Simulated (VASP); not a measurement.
Something may be wrong with this VASP 6.6.1 calculation of CoMo.

The input INCAR:

```
SYSTEM = CoMo
ALGO = Normal
EDIFF = 1E-7
EDIFFG = -0.01
ENCUT = 180
GGA = CA
GGA_COMPAT = .FALSE.
IBRION = 2
ISIF = 3
ISMEAR = 1
LASPH = .TRUE.
LCHARG = .FALSE.
LDAU = .TRUE.
LDAUJ = 0 0
LDAUL = 2 2
LDAUPRINT = 1
LDAUTYPE = 2
LDAUU = 6 5.3
LMAXMIX = 4
LORBIT = 11
LORBMOM = .TRUE.
LREAL = .FALSE.
LSORBIT = .TRUE.
LWAVE = .FALSE.
MAGMOM = 0.707 0.707 0 -1.414 -1.414 0
NELM = 80
NSW = 30
PREC = Normal
SIGMA = 0.1
```

KPOINTS

```
k-points
0
G
  8 8 5
  0 0 0
```

The input POSCAR:

```
CoMo
1.0
    2.6949279053      0.0000000000      0.0000000000
   -1.3474639526      2.3338760273      0.0000000000
    0.0000000000      0.0000000000      4.1836180000
Mo Co
1 1
Direct
    0.3335830000      0.6609040000     -0.0011460000
    0.6610970000      0.3323210000      0.4974730000
```

Potentials or basis: VASP PAW LDA potentials, release 64 (Mo_sv, Co).

Run with:

```console
$ cat potpaw_LDA.64/Mo_sv/POTCAR potpaw_LDA.64/Co/POTCAR > POTCAR
$ mpirun -np 1 vasp_ncl > vasp.out
```

OUTCAR:

```text
SYSTEM = CoMo
   EDIFF = 1E-7
   EDIFFG = -0.01
   ENCUT = 180
   GGA = CA
   IBRION = 2
   ISIF = 3
   ISMEAR = 1
   LASPH = .TRUE.
   LORBIT = 11
   LREAL = .FALSE.
   LSORBIT = .TRUE.
   NELM = 80
   NSW = 30
   PREC = Normal

 ion  position               nearest neighbor table
   1  0.334  0.661  0.999-   2 2.59   2 2.60   2 2.61   2 2.61   2 2.62   2 2.62
   2  0.661  0.332  0.497-   1 2.59   1 2.60   1 2.61   1 2.61   1 2.62   1 2.62

  LATTYP: Found a hexagonal cell.
 ALAT       =     2.6949279053
 C/A-ratio  =     1.5524044231

  Lattice vectors:

[... 390 lines left out ...]
     0.0000000     0.0000000     0.0000000     0.0000000     0.0000000     0.0000000     0.0000000
     0.0000000     0.0000000     0.0000000     0.0000000     0.0000000     0.0000000     0.0000000
     0.0000000     0.0000000     0.0000000     0.0000000     0.0000000     0.0000000     0.0000000
     0.0000000     0.0000000     0.0000000     0.0000000     0.0000000     0.0000000     0.0000000
     0.0000000     0.0000000     0.0000000     0.0000000     0.0000000     0.0000000     0.0000000
     0.0000000     0.0000000     0.0000000     0.0000000     0.0000000     0.0000000     0.0000000
     0.0000000     0.0000000     0.0000000     0.0000000     0.0000000     0.0000000     0.0000000

 total charge

# of ion       s       p       d       tot
------------------------------------------
    1        2.422   6.378   4.070  12.870
    2        0.470   0.495   7.708   8.674
--------------------------------------------------
tot          2.892   6.873  11.778  21.543

 magnetization (x)

# of ion       s       p       d       tot
------------------------------------------
    1        0.004   0.010  -0.041  -0.027
    2        0.003   0.005  -1.230  -1.223
--------------------------------------------------
tot          0.006   0.015  -1.271  -1.250

 magnetization (y)

# of ion       s       p       d       tot
------------------------------------------
    1        0.003   0.008  -0.026  -0.015
    2        0.002   0.004  -1.039  -1.033
--------------------------------------------------
tot          0.005   0.012  -1.065  -1.047

 magnetization (z)

# of ion       s       p       d       tot
------------------------------------------
    1        0.000   0.000  -0.010  -0.009
    2        0.000   0.000  -0.084  -0.083
--------------------------------------------------
tot          0.000   0.001  -0.094  -0.093
```

On the terminal:

```text
POSCAR found type information on POSCAR MoCo
[... 28 lines left out ...]

 soft stop encountered!  aborting job ...
 deleting file STOPCAR
```

Problem. Diagnose the run.

Solution. The calculation hadn't finished when its time ran out. The input holds a flaw that was put in on purpose: cell relaxed at a low cutoff (ENCUT = 180; PREC = Normal).

The LDA+U cell relaxation with spin-orbit coupling behind this (2 atoms in its input) was stopped at its time limit after 5.1 min of wall time on one MPI rank of Intel Xeon Platinum 8375C (Ice Lake). The host was shared, so the time is rough.
